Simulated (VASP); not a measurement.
# GaIr (P4/mmm) in VASP: a series of runs, part 2 of 2

VASP 6.6.1. Earlier steps stand in the parts before.

### Step 3. Single point, r2SCAN (strain -0.080 along x and y, +0.000 along z)

POSCAR

```
GaIr
1.0
    2.7636800000      0.0000000000      0.0000000000
    0.0000000000      2.7636800000      0.0000000000
    0.0000000000      0.0000000000      3.0040000000
Ga Ir
1 1
Direct
    0.0000000000      0.0000000000      0.0000000000
    0.5000000000      0.5000000000      0.5000000000
```

INCAR.step1

```
PREC     = Accurate       # precision mode
ENCUT    = 520            # plane-wave cutoff, eV
ISMEAR   = 0              # smearing method
SIGMA    = 0.15           # smearing width, eV
LREAL    = F              # projectors in reciprocal space
LASPH    = T              # aspherical terms in the spheres
NELM     = 100            # most SCF steps
NBANDS   = 18             # bands
GGA      = PE             # functional
ALGO     = Normal         # electronic algorithm
EDIFF    = 1E-4           # SCF threshold, eV
LWAVE    = T              # write WAVECAR
LCHARG   = F              # write CHGCAR
```

INCAR.step2

```
PREC     = Accurate       # precision mode
ENCUT    = 520            # plane-wave cutoff, eV
EDIFF    = 1E-6           # SCF threshold, eV
ISMEAR   = 0              # smearing method
SIGMA    = 0.15           # smearing width, eV
LREAL    = F              # projectors in reciprocal space
LASPH    = T              # aspherical terms in the spheres
NELM     = 100            # most SCF steps
ALGO     = Normal         # electronic algorithm
ISIF     = 2              # what is computed and relaxed
LWAVE    = F              # write WAVECAR
LCHARG   = T              # write CHGCAR
METAGGA  = R2SCAN         # meta-GGA
LMIXTAU  = T            
LELF     = T              # ELF
LVHAR    = T            
NBANDS   = 18             # bands
ISTART   = 1
```

KPOINTS

```
Automatic mesh
0
Gamma
  16 16 16
```

Potentials or basis: VASP PAW PBE potentials, release 64 (Ga_d, Ir).

Command:

```console
> cat potpaw_PBE.64/Ga_d/POTCAR potpaw_PBE.64/Ir/POTCAR > POTCAR
> cp INCAR.step1 INCAR
> mpirun -np 1 vasp_std > vasp.out
> cp INCAR.step2 INCAR
> mpirun -np 1 vasp_std > vasp.out
```

OUTCAR:

```text
PREC = Accurate
   ENCUT = 520
   EDIFF = 1E-6
   ISMEAR = 0
   LREAL = F
   LASPH = T
   NELM = 100
   ISIF = 2
   METAGGA = R2SCAN
   ISTART = 1

 ion  position               nearest neighbor table
   1  0.000  0.000  0.000-   2 2.46   2 2.46   2 2.46   2 2.46   2 2.46   2 2.46   2 2.46   2 2.46

   2  0.500  0.500  0.500-   1 2.46   1 2.46   1 2.46   1 2.46   1 2.46   1 2.46   1 2.46   1 2.46

  LATTYP: Found a simple tetragonal cell.
 ALAT       =     2.7636800000
 C/A-ratio  =     1.0869565217

  Lattice vectors:

 A1 = (   2.7636800000,   0.0000000000,   0.0000000000)
 A2 = (   0.0000000000,   2.7636800000,   0.0000000000)
 A3 = (   0.0000000000,   0.0000000000,   3.0040000000)

Analysis of symmetry for initial positions (statically):
=====================================================================
 Subroutine PRICEL returns:
 Original cell was already a primitive cell.

 Routine SETGRP: Setting up the symmetry group for a
[... 156 lines left out ...]
 NGX is ok and might be reduce to    24
   NGX = 11   NGY = 11   NGZ = 11

 number of electron      22.0000003 magnetization

 Free energy of the ion-electron system (eV)
  ---------------------------------------------------
  ext. energy  EPLUGINS =         0.00000000
  ---------------------------------------------------
  free energy    TOTEN  =       -63.74240735 eV

  energy without entropy =      -63.73649374  energy(sigma->0) =      -63.73945055

 E-fermi :  12.6006     XC(G=0): -16.1209

 val. band max:       12.5987862854   @ k =   0.5000   0.3125   0.5000
 cond. band min:      12.6103188404   @ k =   0.2500   0.1875   0.5000
 fundamental gap:      0.0115325550
 Fermi energy:        12.6005772814

 k-point     1 :       0.0000    0.0000    0.0000
  band No.  band energies     occupation
      1      -4.2158      2.00000
      2      -4.1547      2.00000
      3      -3.7223      2.00000
      4      -3.7223      2.00000
      5      -3.6483      2.00000
      6      -2.7669      2.00000
[... 481 lines left out ...]
      5      -3.6995      2.00000
      6       2.6848      2.00000
[... 10 lines left out ...]
     17      25.2253      0.00000
     18      29.7924      0.00000

 [... further k-points ...]
[... 5 lines left out ...]
  --------------------------------------------------------------------------------------
  -------------------------------------------------------------------------------------
  Total       11.1654377     11.1654377     10.3991270      0.0000000     -0.0000000      0.0000000
  in kB      779.6701310    779.6701310    726.1595038      0.0000000     -0.0000000      0.0000000
  external PRESSURE =     761.8332553 kB  Pullay stress =       0.0000000 kB

 VOLUME and BASIS-vectors are now :
 -----------------------------------------------------------------------------
  energy-cutoff  :      520.00
  volume of cell :       22.94
      direct lattice vectors                 reciprocal lattice vectors
     2.763680000  0.000000000  0.000000000     0.361836392  0.000000000  0.000000000
     0.000000000  2.763680000  0.000000000     0.000000000  0.361836392  0.000000000
     0.000000000  0.000000000  3.004000000     0.000000000  0.000000000  0.332889481

 POSITION                                       TOTAL-FORCE (eV/Angst)
 -----------------------------------------------------------------------------------
      0.00000      0.00000      0.00000         0.000000      0.000000      0.000000
      1.38184      1.38184      1.50200         0.000000      0.000000      0.000000
 -----------------------------------------------------------------------------------
    total drift:                                0.000000      0.000000      0.000000

  FREE ENERGIE OF THE ION-ELECTRON SYSTEM (eV)
  ---------------------------------------------------
  free  energy   TOTEN  =       -63.7424073517 eV

  energy  without entropy=      -63.7364937433  energy(sigma->0) =      -63.73945055
```

Wall time 14 min (1 thread of AMD EPYC 9755, shared host); peak memory 0.27 GiB.

What came out:

| Quantity | Value |
| --- | --- |
| Free energy | -63.7424 eV |
| Pressure | 76.2 GPa |
| Band gap on the k mesh | zero (bands 11 and 12 overlap by 1.92 eV) |

Caveat: the cell differs from its parent crystal (strain -0.080 along x and y, +0.000 along z); the stress differs along the axes, from 73 to 78 GPa; the PAW data sets were made with another functional, which shifts forces and pressure a little; spin-orbit coupling is left out, which moves the levels of the heavy elements.

The gap in the log of VASP goes by the Fermi energy; the results here count the filled bands.